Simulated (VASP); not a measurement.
# NaLaMgWO6 (P1) in VASP: further runs, part 2 of 2

VASP 6.6.1.

### 3 Single point, PBEsol

INCAR

```
SYSTEM = NaLaMgWO6
ALGO     = Normal         ! electronic algorithm
EDIFF    = 1E-7           ! SCF threshold, eV
ENCUT    = 520            ! plane-wave cutoff, eV
GGA      = PS             ! functional
ISIF     = 2              ! what is computed and relaxed
ISMEAR   = -1             ! smearing method
LASPH    = .TRUE.         ! aspherical terms in the spheres
LCHARG   = .FALSE.        ! write CHGCAR
LREAL    = Auto         
LWAVE    = .FALSE.        ! write WAVECAR
NBANDS   = 166            ! bands
NELM     = 100            ! most SCF steps
PREC     = Accurate       ! precision mode
SIGMA    = 0.05           ! smearing width, eV
```

KPOINTS

```
k-points
0
G
  1 1 1
  0 0 0
```

POSCAR

```
NaLaMgWO6
1.0
   -5.6663280000     -5.6615680000      0.0000000000
    5.6663280000     -5.6615680000      0.0000000000
   -0.0078600000      0.0000000000      8.0385260000
Na La Mg W O
4 4 4 4 24
Direct
    0.9699182716      0.3142842674      0.9876188744
    0.0392696053      0.7351624955     -0.0054238800
    0.5153851903      0.6997728719      0.9797816167
    0.4984043839      0.2950860414      0.0040181496
   -0.0172007882      0.2559862271      0.4792918503
    1.0070829752      0.7553439708      0.4916324212
    0.5025297603      0.7546484631      0.5200082702
    0.4959382161      0.2327645037      0.5179929753
    0.2565792185      0.4961981040      0.2492621160
    0.7477106607      0.4983222404      0.7230803259
    0.7527530391      1.0059646871      0.2646629494
    0.2367867664      0.0041005637      0.7536456311
    0.2465836705      0.5041624126      0.7666206466
    0.7469527695      0.5167077570      0.2361626995
    0.7521691594      1.0166341120      0.7563824512
    0.2451493223      0.0150789396      0.2221053959
    0.2304465598      0.4626829760      0.9958915353
    0.2471480381      0.5473845013      0.5137757843
    0.2330817516      0.7390341004      0.7877812425
    0.0076380376      0.4376096394      0.7582857852
    0.5168898855      0.4787353547      0.2676734516
    0.7335320548      0.7443977342      0.3013363395
    0.2739418178      0.2621287549      0.6950776797
    0.4915243062      0.5068386914      0.7476246267
    0.9815289935      0.5330867455      0.2899660958
    0.7985536645      0.2780032187      0.2277905178
    0.7610368050      0.4666089638      0.4930381515
    0.7546280142      0.5463366655      0.0067300896
    0.7846142646      1.0057024815      0.9743452966
    0.7030838239      0.0524842448      0.5075557385
    0.7276919129      0.2446888833      0.7438179587
    0.5125112456      0.9890162464      0.7549145204
   -0.0020910237     -0.0011059705      0.3157295255
    0.2265500156      0.2351595320      0.3033516344
    0.7457828438      0.7709524493      0.7021934121
    0.9810801698      1.0058075617      0.6760194593
    0.4712674086      0.0109488255      0.2015170443
    0.2477108140      0.7773409031      0.2363617409
    0.3249316788      0.9716349261      0.4749004979
    0.2084694234      0.0203717739     -0.0029234215
```

Potentials or basis: VASP PAW PBE potentials, release 64 (Na_pv, La, Mg, W_sv, O).

Launch:

```
cat potpaw_PBE.64/Na_pv/POTCAR potpaw_PBE.64/La/POTCAR potpaw_PBE.64/Mg/POTCAR potpaw_PBE.64/W_sv/POTCAR potpaw_PBE.64/O/POTCAR > POTCAR
mpirun -np 1 vasp_gam > vasp.out
```

Wall time 6.2 min (1 thread of AMD EPYC, shared host); peak memory 0.49 GiB.

Results (log left out):

```
Free energy            : -318.2309 eV
Pressure               : -4.7 GPa
Largest force          : 2.774 eV/Å
Band gap on the k mesh : 2.66 eV
```

Forces on the atoms (eV/Å):
```
Na  -0.491  0.610  0.566
Na   0.432  0.057  0.457
Na   0.763 -0.488 -0.050
Na  -0.493  0.269 -0.164
La   0.413 -0.102  0.592
La   0.029 -0.111 -0.457
La   0.385 -0.109 -0.193
La   1.026 -0.106 -0.401
Mg   0.783 -0.029  0.442
Mg   0.065 -0.594  1.881
Mg   0.458  0.055 -1.369
Mg  -0.156 -0.708 -0.309
W   -0.848  2.061 -1.019
W   -2.172  0.443  0.319
W   -0.474  1.834  0.186
W   -2.374  1.398 -0.328
O   -0.392 -0.926 -0.098
O    0.379 -0.127  0.619
O   -0.177  0.477 -0.841
O    0.381 -2.203 -1.399
O    0.597  0.464 -0.206
O    0.724 -0.412  0.261
O    0.571  0.026  0.531
O    0.919  0.548  0.222
O   -0.706 -0.887 -0.808
O    0.637  0.374 -0.070
O    0.606  0.327 -0.770
O   -0.124  0.138  0.604
O   -0.577  0.014  1.504
O   -1.055  0.206 -1.957
O    0.719 -0.774  0.609
O   -0.017  0.304  0.049
O   -1.121 -0.414 -0.189
O    0.913 -1.208 -0.167
O   -0.802  0.022 -0.512
O   -0.378 -0.574  0.282
O   -0.223 -1.863 -0.022
O   -0.101  1.297  0.012
O    0.824  0.691  1.390
O    1.058  0.017  0.801
```

Stress tensor (GPa, compression positive):
```
-5.22 -0.42  0.16
-0.42 -6.45 -0.20
 0.16 -0.20 -2.50
```

Levels at points of the mesh, in eV from the valence-band top:
```
           k point  band 136  band 137  band 138  band 139  band 140  band 141  band 142  band 143  band 144  band 145
(0.00, 0.00, 0.00)     -0.36     -0.26     -0.19     -0.10      0.00      2.66      2.77      2.98      3.04      3.26
```

Caveat: the k points lie up to 0.78 Å⁻¹ apart; the atoms stand as in a frame of molecular dynamics; the PAW data sets were made with another functional, which shifts forces and pressure a little; spin-orbit coupling is left out, which moves the levels of the heavy elements; an odd mesh through Γ misses points on the zone boundary, where band edges can lie.

### 4 Single point, PBEsol

INCAR

```
SYSTEM = NaLaMgWO6
PREC = Accurate
ENCUT = 520
EDIFF = 1E-6
ISMEAR = -1
SIGMA = 0.05
LREAL = Auto
LASPH = .TRUE.
NELM = 60
ALGO = Normal
ISIF = 2
LWAVE = .FALSE.
LCHARG = .FALSE.
GGA = PS
NBANDS = 166
```

KPOINTS

```
Automatic mesh
0
G
  1 1 1
  0 0 0
```

POSCAR

```
NaLaMgWO6
1.0
   -5.6663280000     -5.6615680000      0.0000000000
    5.6663280000     -5.6615680000      0.0000000000
   -0.0078600000      0.0000000000      8.0385260000
Na La Mg W O
4 4 4 4 24
Direct
    1.0214617381      0.2293048340      1.0533274384
    0.0145240258      0.8013100329     -0.0015798916
    0.5391550397      0.7671791773      0.9872207915
    0.5297953908      0.1668314094     -0.0220065221
   -0.0095727090      0.2507779723      0.4875769513
    1.0219754576      0.7600926903      0.4562776808
    0.4756352661      0.7430377234      0.5330828065
    0.4965235696      0.2769900577      0.5281316500
    0.2385550667      0.5015049308      0.2493865169
    0.7439121215      0.4916996383      0.7609852851
    0.7607705244      1.0189661140      0.2571118138
    0.2575363743      0.0321183644      0.7516054560
    0.2170820120      0.5156125348      0.7597785962
    0.7334862217      0.4943361767      0.2413999781
    0.7490866796      1.0040318911      0.7383194382
    0.2783441258      0.0124410419      0.2424822660
    0.2054361309      0.4903428477      0.9891738859
    0.2860898689      0.5399887016      0.5183288578
    0.2417476913      0.7618612029      0.7676531742
   -0.0042857752      0.5173945111      0.7012230849
    0.5118087324      0.4640693283      0.2281015201
    0.7387834654      0.7176328489      0.3121716593
    0.2631286546      0.2908874767      0.6985484652
    0.4750595330      0.5277015396      0.7871343577
    0.9958965348      0.5009149492      0.3272241702
    0.7948127955      0.2574045408      0.2377301510
    0.6985099294      0.4556049731      0.4988352342
    0.7676210127      0.5422457945      0.0190955407
    0.7282579824      0.9571761588      0.9574392121
    0.7540910367      0.0645161054      0.5015596143
    0.7775883542      0.2371128734      0.7491920782
    0.5080807268      1.0098379840      0.7024422139
    0.0236289354      0.0264985205      0.2620878504
    0.2859077052      0.2474957618      0.2983880378
    0.7391372193      0.7847162432      0.6699362545
    0.9902106540      0.9883578274      0.7126306490
    0.5127277881     -0.0177589031      0.2402554896
    0.2154622503      0.7844904130      0.2290345270
    0.2544277030      0.9807071572      0.4755225025
    0.2497702335      0.0323777509     -0.0021770160
```

Launch:

```
cat potpaw_PBE.64/Na_pv/POTCAR potpaw_PBE.64/La/POTCAR potpaw_PBE.64/Mg/POTCAR potpaw_PBE.64/W_sv/POTCAR potpaw_PBE.64/O/POTCAR > POTCAR
mpirun -np 1 vasp_gam > vasp.out
```

Run time: 5.6 min. Hardware: 1 thread of AMD EPYC, shared host; peak memory 0.48 GiB.

Results (log left out):

```yaml
Free_energy: -316.9399 eV
Pressure: -2.7 GPa
Largest_force: 5.124 eV/Å
Band_gap_on_the_k_mesh: 2.57 eV
```

Forces in eV/Å, atoms in the order of the input:
```
Na   0.247 -0.154 -0.496
Na  -0.189 -0.160 -0.313
Na  -0.106  1.004  0.056
Na   0.745 -0.307  0.433
La   0.228  0.696  0.345
La   1.318  0.255  1.455
La  -0.551 -1.712  0.445
La  -0.656  0.546 -0.796
Mg  -0.526 -0.294 -0.811
Mg   0.540 -0.204  0.142
Mg  -0.457  0.674 -0.149
Mg  -0.057  1.532 -0.126
W   -0.466 -3.496  3.717
W   -1.035 -0.712 -0.690
W   -2.041 -1.811 -0.878
W    0.530 -0.200 -2.352
O    0.279  0.695 -0.751
O    0.713  0.180 -1.725
O   -1.081  1.161 -1.073
O    0.290  0.388 -0.478
O    0.969  0.374  0.277
O    0.336 -1.074 -0.081
O   -0.316  2.061  0.480
O   -0.579 -0.410 -1.288
O    0.035  0.137 -0.653
O    1.612 -0.870 -0.443
O   -0.043 -0.836  0.050
O   -0.426 -0.081  0.371
O   -0.036 -0.705  2.317
O    0.234  0.104 -1.988
O    1.640 -0.707  1.112
O    1.061  0.180  0.440
O    0.410  0.636  0.172
O    0.398  1.027 -0.276
O   -1.719  1.755 -0.416
O    0.167 -0.360 -0.001
O    1.084  0.835  0.097
O   -1.965  0.841  0.205
O   -0.665 -0.103  1.478
O    0.078 -0.890  2.191
```

Stress tensor (GPa, compression positive):
```
-3.46 -0.84 -0.71
-0.84 -1.88  0.21
-0.71  0.21 -2.89
```

Levels at points of the mesh, in eV from the valence-band top:
```
           k point  band 136  band 137  band 138  band 139  band 140  band 141  band 142  band 143  band 144  band 145
(0.00, 0.00, 0.00)     -0.53     -0.50     -0.35     -0.28      0.00      2.57      2.76      2.80      3.03      3.08
```

Caveat: the k points lie up to 0.78 Å⁻¹ apart; the atoms stand as in a frame of molecular dynamics; the PAW data sets were made with another functional, which shifts forces and pressure a little; spin-orbit coupling is left out, which moves the levels of the heavy elements; an odd mesh through Γ misses points on the zone boundary, where band edges can lie.

### 5 The runs side by side

```csv
cell,gap on the mesh (eV),pressure (GPa),largest force (eV/Å)
"as given, atomic positions A",2.92,-1.1,6.15
"as given, atomic positions B",2.66,-4.7,2.77
"as given, atomic positions C",2.57,-2.7,5.12
```

Alike in all rows: task single point; level PBEsol; potentials or basis VASP PAW PBE potentials, release 64 (Na_pv, La, Mg, W_sv, O); no spin polarisation; k mesh 1 × 1 × 1; cutoff (eV) 520; smearing fermi-dirac 0.05 eV.

Caveats: all runs use coarse meshes; the atoms stand as in a frame of molecular dynamics; the PAW data sets were made with another functional, which shifts forces and pressure a little; spin-orbit coupling is left out, which moves the levels of the heavy elements; an odd mesh through Γ misses points on the zone boundary, where band edges can lie.

Total energies depend on the potentials used, so only differences within one code and one set of settings carry meaning.
